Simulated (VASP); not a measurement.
# GdZn (Pm-3m) in VASP: notebook, part 2 of 2

VASP 6.6.1. Earlier steps stand in the parts before.

## Step 5: Single point, LDA, collinear spin, ferromagnetic start (15.63 Å³/atom)

This run uses another cell than the first one, of 15.63 Å³/atom.

Input file INCAR:

```
  PREC = Accurate
  ENCUT = 520
  EDIFF = 1E-6
  ISMEAR = -1
  SIGMA = 0.05
  LREAL = F
  LASPH = T
  NELM = 150
  ALGO = Normal
  ISIF = 2
  LWAVE = F
  LCHARG = F
  ISPIN = 2
  MAGMOM = 7 0
  LORBIT = 11
  LMAXMIX = 6
  GGA = CA
  NBANDS = 26
```

Input file KPOINTS:

```
Automatic mesh
0
Gamma
  11 11 11
```

Input file POSCAR:

```
GdZn
1.0
    3.1500434267      0.0000000000      0.0000000000
    0.0000000000      3.1500434267      0.0000000000
    0.0000000000      0.0000000000      3.1500434267
Gd Zn
1 1
Direct
    0.0000000000      0.0000000000      0.0000000000
    0.5000000000      0.5000000000      0.5000000000
```

Launch:

```
cat potpaw_PBE.64/Gd/POTCAR potpaw_PBE.64/Zn/POTCAR > POTCAR
mpirun -np 1 vasp_std > vasp.out
```

Run time: 52 s. Hardware: 1 thread of Intel Xeon 6975P-C (Granite Rapids), shared host; peak memory 0.2 GiB.

It converged, with:

| Quantity | Value |
| --- | --- |
| Free energy | -13.2184 eV |
| Pressure | 39.3 GPa |
| Net moment | 7.27 μB per cell |
| Site moments | Gd +6.88; Zn +0.02 μB |
| Valence electrons inside the program's atomic spheres | Gd 15.53; Zn 11.16 |

Levels at points of the mesh, in eV from the Fermi level:
Spin up:
```
           k point  band 15  band 16  band 17  band 18  band 19  band 20  band 21  band 22  band 23  band 24
(0.00, 0.00, 0.00)    -3.74    -3.74    -3.65    -0.95    -0.95     6.31     6.31     6.31     7.03     7.03
```
Spin down:
| k point | band 9 | band 10 | band 11 | band 12 | band 13 | band 14 |
| --- | --- | --- | --- | --- | --- | --- |
| (0.00, 0.00, 0.00) | -7.79 | -7.79 | -0.10 | -0.10 | 0.95 | 0.95 |

Caveat: the cell stands under pressure; the PAW data sets were made with another functional, which shifts forces and pressure a little; spin-orbit coupling is left out, which moves the levels of the heavy elements; semilocal functionals describe open f shells poorly, which spoils levels, moments and volumes. The state reached can hang on the start; a lower one may exist.

## Step 6: Single point, LDA, collinear spin, ferromagnetic start (17.52 Å³/atom)

This run uses another cell than the first one, of 17.52 Å³/atom.

Input file INCAR:

```
SYSTEM = GdZn
ALGO = Normal ; EDIFF = 1E-6
ENCUT = 520 ; GGA = CA
ISIF = 2 ; ISMEAR = -1
ISPIN = 2 ; LASPH = .TRUE.
LCHARG = .FALSE. ; LMAXMIX = 6
LORBIT = 11 ; LREAL = .FALSE.
LWAVE = .FALSE. ; MAGMOM = 7 0
NBANDS = 26 ; NELM = 150
PREC = Accurate ; SIGMA = 0.05
```

Input file KPOINTS:

```
k-points
0
G
  11 11 11
  0 0 0
```

Input file POSCAR:

```
GdZn
1.0
    3.2724960858      0.0000000000      0.0000000000
    0.0000000000      3.2724960858      0.0000000000
    0.0000000000      0.0000000000      3.2724960858
Gd Zn
1 1
Direct
    0.0000000000      0.0000000000      0.0000000000
    0.5000000000      0.5000000000      0.5000000000
```

Potentials or basis: VASP PAW PBE potentials, release 64 (Gd, Zn).

Launch:

```
cat potpaw_PBE.64/Gd/POTCAR potpaw_PBE.64/Zn/POTCAR > POTCAR
mpirun -np 1 vasp_std > vasp.out
```

OUTCAR:

```text
SYSTEM = GdZn
   EDIFF = 1E-6
   ENCUT = 520
   GGA = CA
   ISIF = 2
   ISMEAR = -1
   ISPIN = 2
   LASPH = .TRUE.
   LORBIT = 11
   LREAL = .FALSE.
   NELM = 150
   PREC = Accurate

 ion  position               nearest neighbor table
   1  0.000  0.000  0.000-   2 2.83   2 2.83   2 2.83   2 2.83   2 2.83   2 2.83   2 2.83   2 2.83

   2  0.500  0.500  0.500-   1 2.83   1 2.83   1 2.83   1 2.83   1 2.83   1 2.83   1 2.83   1 2.83

  LATTYP: Found a simple cubic cell.
 ALAT       =     3.2724960858

  Lattice vectors:

[... 1607 lines left out ...]

 VOLUME and BASIS-vectors are now :
 -----------------------------------------------------------------------------
  energy-cutoff  :      520.00
  volume of cell :       35.05
      direct lattice vectors                 reciprocal lattice vectors
     3.272496086  0.000000000  0.000000000     0.305577142  0.000000000  0.000000000
     0.000000000  3.272496086  0.000000000     0.000000000  0.305577142  0.000000000
     0.000000000  0.000000000  3.272496086     0.000000000  0.000000000  0.305577142

 POSITION                                       TOTAL-FORCE (eV/Angst)
 -----------------------------------------------------------------------------------
      0.00000      0.00000      0.00000         0.000000      0.000000      0.000000
      1.63625      1.63625      1.63625         0.000000      0.000000      0.000000
 -----------------------------------------------------------------------------------
    total drift:                                0.000000      0.000000     -0.000000

  FREE ENERGIE OF THE ION-ELECTRON SYSTEM (eV)
  ---------------------------------------------------
  free  energy   TOTEN  =       -13.8954882594 eV

  energy  without entropy=      -13.8832334978  energy(sigma->0) =      -13.88936088

 total charge

# of ion       s       p       d       f       tot
--------------------------------------------------
    1        2.067   5.558   0.753   7.023  15.401
    2        0.778   0.548   9.705   0.000  11.032
--------------------------------------------------
tot          2.845   6.106  10.459   7.023  26.432

 magnetization (x)

# of ion       s       p       d       f       tot
--------------------------------------------------
    1        0.006  -0.042   0.209   6.721   6.893
    2       -0.021   0.008   0.021   0.000   0.008
--------------------------------------------------
tot         -0.015  -0.034   0.230   6.721   6.902
```

OSZICAR:

```text
N       E                     dE             d eps       ncg     rms          rms(c)
DAV:   1     0.166062107573E+03    0.16606E+03   -0.11097E+04  7802   0.580E+03
DAV:   2     0.117052530688E+02   -0.15436E+03   -0.12973E+03  7332   0.397E+02
[... 13 lines left out ...]
DAV:  16    -0.138974607745E+02   -0.66597E-02   -0.39581E-02  9524   0.405E+00    0.216E+00
DAV:  17    -0.138969374891E+02    0.52329E-03   -0.38413E-03 10024   0.826E-01    0.207E+00
DAV:  18    -0.138955717661E+02    0.13657E-02   -0.25917E-03  7446   0.182E+00    0.690E-01
DAV:  19    -0.138955584889E+02    0.13277E-04   -0.59563E-04 10582   0.228E-01    0.102E+00
DAV:  20    -0.138954870164E+02    0.71472E-04   -0.12595E-04  8156   0.402E-01    0.373E-01
DAV:  21    -0.138954889907E+02   -0.19743E-05   -0.37857E-05 10242   0.437E-02    0.257E-01
DAV:  22    -0.138954882594E+02    0.73129E-06   -0.86931E-07  4612   0.120E-02
   1 F= -.13895488E+02 E0= -.13889361E+02  d E =-.122548E-01  mag=     7.2880
```

stdout:

```text
POSCAR found type information on POSCAR GdZn
 POSCAR found :  2 types and       2 ions
 scaLAPACK will be used
 -----------------------------------------------------------------------------
|                                                                             |
|                                                                             |
|     You enforced a specific xc type in the INCAR file but a different       |
|     I HOPE YOU KNOW WHAT YOU ARE DOING!                                     |
|                                                                             |
 -----------------------------------------------------------------------------

 LDA part: xc-table for (Slater(with rela. corr.)+CA(PZ))
 , standard interpolation
 POSCAR, INCAR and KPOINTS ok, starting setup
 FFT: planning ... GRIDC
 FFT: planning ... GRID_SOFT
 FFT: planning ... GRID
 WAVECAR not read
 entering main loop
```

Run time: 46 s. Hardware: 1 thread of Intel Xeon 6975P-C (Granite Rapids), shared host; peak memory 0.2 GiB.

What came out:

```yaml
Free_energy: -13.8955 eV
Pressure: 19.2 GPa
Net_moment: 7.29 μB per cell
Site_moments: Gd +6.89; Zn +0.01 μB
Valence_electrons_inside_the_program's_atomic_spheres: Gd 15.40; Zn 11.03
```

Levels at points of the mesh, in eV from the Fermi level:
Spin up:
```
           k point  band 17  band 18  band 19  band 20  band 21  band 22
(0.00, 0.00, 0.00)    -3.83    -0.78    -0.78     5.67     5.67     5.67
```
Spin down:
```tsv
k point	band 7	band 8	band 9	band 10	band 11	band 12	band 13	band 14	band 15	band 16
(0.00, 0.00, 0.00)	-7.76	-7.53	-7.53	-7.53	0.05	0.05	0.81	0.81	0.81	0.83
```

Caveat: the cell stands under pressure; the PAW data sets were made with another functional, which shifts forces and pressure a little; spin-orbit coupling is left out, which moves the levels of the heavy elements; semilocal functionals describe open f shells poorly, which spoils levels, moments and volumes. The state reached can hang on the start; a lower one may exist.

## Step 7: Overview

```tsv
cell	gap on the mesh (eV)	pressure (GPa)	moment (μB)
a = 3.666 Å, 2 atoms	none	-7.1	7.28
a = 3.735 Å, 2 atoms	none	-8.8	7.25
a = 3.150 Å, 2 atoms	none	39.3	7.27
a = 3.272 Å, 2 atoms	none	19.2	7.29
```

Alike in all rows: task single point; level LDA; potentials or basis VASP PAW PBE potentials, release 64 (Gd, Zn); spin collinear, ferromagnetic start; k mesh 11 × 11 × 11; cutoff (eV) 520; smearing fermi-dirac 0.05 eV.

Caveats: the PAW data sets were made with another functional, which shifts forces and pressure a little; spin-orbit coupling is left out, which moves the levels of the heavy elements; semilocal functionals describe open f shells poorly, which spoils levels, moments and volumes; the cell stands under tension (at least some runs); the cell stands under pressure (at least some runs).

Total energies depend on the potentials used, so only differences within one code and one set of settings carry meaning.
